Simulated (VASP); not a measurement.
The system is ZnGa3.

```
Zn Ga
1.0
     4.07086    0.00000    0.00000
     0.00000    4.07086    0.00000
     0.00000    0.00000    4.07086
Zn Ga
1 3
Direct
  0.00000 0.00000 0.00000
  0.00000 0.50000 0.50000
  0.50000 0.00000 0.50000
  0.50000 0.50000 0.00000
```

The cell comes from a database or a generator and needn't be the stable form of this composition.

```yaml
Program: VASP 6.6.1
Task: relaxation of cell and atoms
Functional: PBE
Potentials_or_basis: VASP PAW PBE potentials, release 64 (Zn, Ga_d)
Cutoff: 600 eV
k_mesh: 6 × 6 × 6
Occupations: fermi-dirac, width 0.1 eV
Spin: no spin polarisation
```

At the start: pressure 4.3 GPa; volume 16.87 Å³/atom.

Where does the relaxation end?

Over 3 steps the energy falls by 15.7 meV/atom and the volume is 18.10 Å³/atom (+7.3 %); space group Pm-3m (No. 221, to 0.05 Å).

The path:
```
step  energy change (eV)  largest force (eV/Å)  pressure (GPa)  volume (Å³)
   1              0.0000                0.0000            4.35        67.46
   2             -0.0625                0.0000            0.26        72.03
   3             -0.0628                0.0000            0.04        72.39
```

Final structure:
```
Zn Ga
1.0
     4.16772    0.00000    0.00000
     0.00000    4.16772    0.00000
     0.00000    0.00000    4.16772
Zn Ga
1 3
Direct
  0.00000 0.00000 0.00000
  0.00000 0.50000 0.50000
  0.50000 0.00000 0.50000
  0.50000 0.50000 0.00000
```

Time and hardware: the PBE cell relaxation behind this (4 atoms in its input) took 1.8 min of wall time on one MPI rank of Intel Xeon Platinum 8488C (Sapphire Rapids). Launch command: `mpirun -np 1 vasp_std > vasp.out`. The host was shared with other jobs, which can slow a run.
